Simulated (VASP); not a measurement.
# ZrO2: what moves the LDA gap besides the functional, part 2 of 2

Aim: test what besides the functional moves the gap of ZrO2. The starting structure is a measured crystal structure from the Crystallography Open Database. The atoms were first relaxed with LDA in that cell, in a run that isn't shown, and the relaxed structure is the one below.

VASP 6.6.1.

Results so far: reference 3.859 eV; cell and atoms relaxed by LDA 3.931 eV; no band path 3.883 eV.

**5. Bands with a cutoff of 640 eV**

Level of this step: LDA; plane waves and PAW (Zr_sv, O) (VASP).

Against step 2 the input has ENCUT = 640.

File INCAR:

```
SYSTEM = ZrO2
PREC = Accurate
ENCUT = 640
EDIFF = 1E-06
NELM = 100
ISMEAR = 0
SIGMA = 0.03
LREAL = .FALSE.
ALGO = Normal
GGA = CA
NBANDS = 40
LASPH = .TRUE.
LORBIT = 11
LWAVE = .FALSE.
LCHARG = .FALSE.
KPAR = 8
```

File POSCAR:

```
ZrO2
1.0
    3.6120000000      0.0000000000      0.0000000000
    0.0000000000      3.6120000000      0.0000000000
    0.0000000000      0.0000000000      5.2120000000
Zr O
2 4
Direct
    0.5000000000      0.5000000000      0.5000000000
    0.0000000000      0.0000000000      0.0000000000
    0.5000000000      0.0000000000      0.8028184351
    0.5000000000      0.0000000000      0.3028184351
    0.0000000000      0.5000000000      0.6971815649
    0.0000000000      0.5000000000      0.1971815649
```

File KPOINTS:

```
Automatic mesh
0
Gamma
6 6 4
0 0 0
```

File KPOINTS_OPT:

```
Line mode
8
Line-mode
Reciprocal
  0.00000000   0.00000000   0.00000000 GAMMA
  0.00000000   0.50000000   0.00000000 X

  0.00000000   0.50000000   0.00000000 X
  0.50000000   0.50000000   0.00000000 M

  0.50000000   0.50000000   0.00000000 M
  0.00000000   0.00000000   0.00000000 GAMMA

  0.00000000   0.00000000   0.00000000 GAMMA
  0.00000000   0.00000000   0.50000000 Z

  0.00000000   0.00000000   0.50000000 Z
  0.00000000   0.50000000   0.50000000 R

  0.00000000   0.50000000   0.50000000 R
  0.50000000   0.50000000   0.50000000 A

  0.50000000   0.50000000   0.50000000 A
  0.00000000   0.00000000   0.50000000 Z

  0.00000000   0.50000000   0.00000000 X
  0.00000000   0.50000000   0.50000000 R

  0.50000000   0.50000000   0.00000000 M
  0.50000000   0.50000000   0.50000000 A
```

The projector-augmented-wave data sets are Zr_sv and O (LDA family, release 64).

Launch:

```
$ mpirun -np 8 vasp_std
```

Output:

```text
[... set-up lines as in an earlier step ...]
 entering main loop
       N       E                     dE             d eps       ncg     rms          rms(c)
DAV:   1     0.440681027088E+03    0.44068E+03   -0.29710E+04  2400   0.144E+03
DAV:   2    -0.438858931684E+02   -0.48457E+03   -0.45663E+03  2768   0.382E+02
DAV:   3    -0.733410258441E+02   -0.29455E+02   -0.29127E+02  3440   0.883E+01
DAV:   4    -0.746899944413E+02   -0.13490E+01   -0.13438E+01  3400   0.143E+01
[...]
DAV:  12    -0.627513877213E+02    0.74131E-05   -0.10663E-04  2960   0.567E-02    0.349E-02
DAV:  13    -0.627513893462E+02   -0.16250E-05   -0.91241E-06  3064   0.168E-02    0.358E-03
DAV:  14    -0.627513893033E+02    0.42923E-07   -0.94994E-07  1936   0.658E-03
   1 F= -.62751389E+02 E0= -.62751389E+02  d E =-.369631E-37
 Start KPOINTS_OPT (optional k-point list driver)
k-point batch [1-30\72]
       N       E                     dE             ncg
DAV:   1     0.342791079130E+04   -0.26464E+05     2400
DAV:   2    -0.106680540033E+05   -0.14096E+05     2736
DAV:   3    -0.115392074540E+05   -0.87115E+03     3584
DAV:   4    -0.115801818213E+05   -0.40974E+02     3296
DAV:   5    -0.115809123613E+05   -0.73054E+00     3096
DAV:   6    -0.115809179439E+05   -0.55826E-02     3016
DAV:   7    -0.115809180016E+05   -0.57664E-04     3008
DAV:   8    -0.115809180026E+05   -0.10546E-05     1968
DAV:   9    -0.115809180027E+05   -0.99324E-07     1792
[...]
k-point batch [61-72\72]
       N       E                     dE             ncg
DAV:   1     0.298776131242E+05   -0.22490E+05      960
DAV:   2     0.242149616258E+05   -0.56627E+04     1096
DAV:   3     0.238555589594E+05   -0.35940E+03     1400
DAV:   4     0.238383317323E+05   -0.17227E+02     1336
DAV:   5     0.238379463322E+05   -0.38540E+00     1200
DAV:   6     0.238379444345E+05   -0.18977E-02     1200
DAV:   7     0.238379443920E+05   -0.42454E-04     1168
DAV:   8     0.238379443909E+05   -0.10990E-05      896
DAV:   9     0.238379443909E+05   -0.44758E-07      744
```

The job ended after 33 s (8 MPI ranks of Intel Xeon Platinum 8259CL at 2.50GHz (Skylake/Cascade Lake), shared host; peak memory 2.3 GiB; 4.1 min of CPU time).

From OUTCAR (step 5):

```text
  Total       -4.1122293     -4.1122293     -3.3745132      0.0000000      0.0000000      0.0000000
  in kB      -96.8920204    -96.8920204    -79.5100130      0.0000000      0.0000000      0.0000000
  external PRESSURE =     -91.0980179 kB  Pullay stress =       0.0000000 kB

 POSITION                                       TOTAL-FORCE (eV/Angst)
 -----------------------------------------------------------------------------------
      1.80600      1.80600      2.60600        -0.000000     -0.000000     -0.000000
      0.00000      0.00000      0.00000         0.000000      0.000000     -0.000000
      1.80600      0.00000      4.18429         0.000000     -0.000000     -0.003937
      1.80600      0.00000      1.57829        -0.000000      0.000000     -0.003937
      0.00000      1.80600      3.63371         0.000000      0.000000      0.003937
      0.00000      1.80600      1.02771         0.000000     -0.000000      0.003937
 -----------------------------------------------------------------------------------
    total drift:                                0.000000     -0.000000      0.000000

  FREE ENERGIE OF THE ION-ELECTRON SYSTEM (eV)
  ---------------------------------------------------
  free  energy   TOTEN  =       -62.7513893033 eV

  energy  without entropy=      -62.7513893033  energy(sigma->0) =      -62.75138930

[... 1 part as in an earlier step ...]

[... 2 further parts left out ...]
[key lines of the parts left out:]
E-fermi :   6.2503
```

With a cutoff of 640 eV the gap is 3.861 eV, +0.001 eV from the reference.

**6. Bands with an 8×8×6 mesh**

Against step 2 the input has an 8×8×6 mesh.

INCAR: that of step 5 with these lines changed.

```diff
@@ -2,3 +2,3 @@
 PREC = Accurate
-ENCUT = 640
+ENCUT = 460
 EDIFF = 1E-06
```

POSCAR is that of step 5.

File KPOINTS:

```
Automatic mesh
0
Gamma
8 8 6
0 0 0
```

KPOINTS_OPT is that of step 5.

Launch:

```
$ mpirun -np 8 vasp_std
```

Output:

```text
[... set-up lines as in an earlier step ...]
 entering main loop
       N       E                     dE             d eps       ncg     rms          rms(c)
DAV:   1     0.361823006588E+03    0.36182E+03   -0.24516E+04  4800   0.112E+03
DAV:   2    -0.497442176296E+02   -0.41157E+03   -0.39068E+03  5488   0.339E+02
DAV:   3    -0.736169328872E+02   -0.23873E+02   -0.23615E+02  7008   0.751E+01
DAV:   4    -0.746819452585E+02   -0.10650E+01   -0.10617E+01  6664   0.126E+01
[...]
DAV:  12    -0.627509600178E+02    0.74892E-05   -0.10233E-04  5872   0.543E-02    0.363E-02
DAV:  13    -0.627509615951E+02   -0.15773E-05   -0.89625E-06  6192   0.167E-02    0.360E-03
DAV:  14    -0.627509615362E+02    0.58960E-07   -0.98550E-07  3856   0.639E-03
   1 F= -.62750962E+02 E0= -.62750962E+02  d E =-.581222E-35
 Start KPOINTS_OPT (optional k-point list driver)
k-point batch [1-60\72]
       N       E                     dE             ncg
DAV:   1     0.216106071776E+04   -0.60098E+05     4808
DAV:   2    -0.216953205496E+05   -0.23856E+05     5520
DAV:   3    -0.231316943044E+05   -0.14364E+04     7400
DAV:   4    -0.231869898670E+05   -0.55296E+02     6336
DAV:   5    -0.231878672101E+05   -0.87734E+00     6328
DAV:   6    -0.231878735432E+05   -0.63332E-02     5800
DAV:   7    -0.231878737017E+05   -0.15853E-03     6192
DAV:   8    -0.231878737070E+05   -0.52901E-05     3736
DAV:   9    -0.231878737073E+05   -0.30767E-06     3736
k-point batch [61-72\72]
       N       E                     dE             ncg
DAV:   1     0.535256208943E+05   -0.19301E+05      960
DAV:   2     0.486917065269E+05   -0.48339E+04     1112
DAV:   3     0.483953246253E+05   -0.29638E+03     1472
DAV:   4     0.483842171239E+05   -0.11108E+02     1320
DAV:   5     0.483840051017E+05   -0.21202E+00     1200
DAV:   6     0.483840031963E+05   -0.19055E-02     1192
DAV:   7     0.483840031587E+05   -0.37608E-04     1176
DAV:   8     0.483840031577E+05   -0.94167E-06      824
```

Run time: 29 s. Hardware: 8 MPI ranks; peak memory 2.4 GiB; 3.7 min of CPU time.

From OUTCAR (step 6):

```text
  Total       -4.2788825     -4.2788825     -3.5459520      0.0000000      0.0000000      0.0000000
  in kB     -100.8186900   -100.8186900    -83.5494399      0.0000000      0.0000000      0.0000000
  external PRESSURE =     -95.0622733 kB  Pullay stress =       0.0000000 kB

 POSITION                                       TOTAL-FORCE (eV/Angst)
 -----------------------------------------------------------------------------------
      1.80600      1.80600      2.60600        -0.000000     -0.000000      0.000000
      0.00000      0.00000      0.00000        -0.000000     -0.000000      0.000000
      1.80600      0.00000      4.18429        -0.000000     -0.000000     -0.003479
      1.80600      0.00000      1.57829         0.000000     -0.000000     -0.003479
      0.00000      1.80600      3.63371         0.000000     -0.000000      0.003479
      0.00000      1.80600      1.02771        -0.000000      0.000000      0.003479
 -----------------------------------------------------------------------------------
    total drift:                                0.000000      0.000000      0.000000

  FREE ENERGIE OF THE ION-ELECTRON SYSTEM (eV)
  ---------------------------------------------------
  free  energy   TOTEN  =       -62.7509615362 eV

  energy  without entropy=      -62.7509615362  energy(sigma->0) =      -62.75096154

[... 1 part as in an earlier step ...]

[... 2 further parts left out ...]
[key lines of the parts left out:]
E-fermi :   6.2550
```

With an 8×8×6 mesh the gap is 3.859 eV, +0.000 eV from the reference.

**7. All runs side by side**

| run | gap (eV) | change (eV) | core minutes |
| --- | --- | --- | --- |
| reference | 3.859 | - | 2.8 |
| cell and atoms relaxed by LDA | 3.931 | 0.072 | 2.61 |
| no band path | 3.883 | 0.023 | 0.987 |
| a cutoff of 640 eV | 3.861 | 0.001 | 4.4 |
| an 8×8×6 mesh | 3.859 | 0.0 | 3.87 |

Core minutes are wall time times ranks of the run shown, on a shared host.

**8. Outcome**

```yaml
reference_gap: 3.859 eV
gap_with_cell_and_atoms_relaxed_by_lda: 3.931 eV
gap_with_no_band_path: 3.883 eV
gap_with_a_cutoff_of_640_ev: 3.861 eV
gap_with_an_8x8x6_mesh: 3.859 eV
```

What this shows: Among the runs that read a gap along the path, the one with cell and atoms relaxed by LDA moves it most, by +0.072 eV. On finer settings it changes by +0.001 eV with a cutoff of 640 eV and +0.000 eV with an 8×8×6 mesh. Read on the mesh alone, without a band path, the gap comes out +0.023 eV from the reference: such a gap is an upper bound, and here at least one band edge lies off the mesh points. The functional's own error isn't tested here. Further runs on this material are not shown.

[Lines on the potential files, build, host, timing and source positions are cut from VASP's logs without a mark.]

[Logs are printed without paths, hosts, clocks, repeated set-up lines and the standing remarks that a program may print on its own settings, such as how far it seeks lower states.]

[Hosts, paths, dates, database ids (printed as entryN), source tags and the programs' standing remarks are cut or masked in the printed files.]
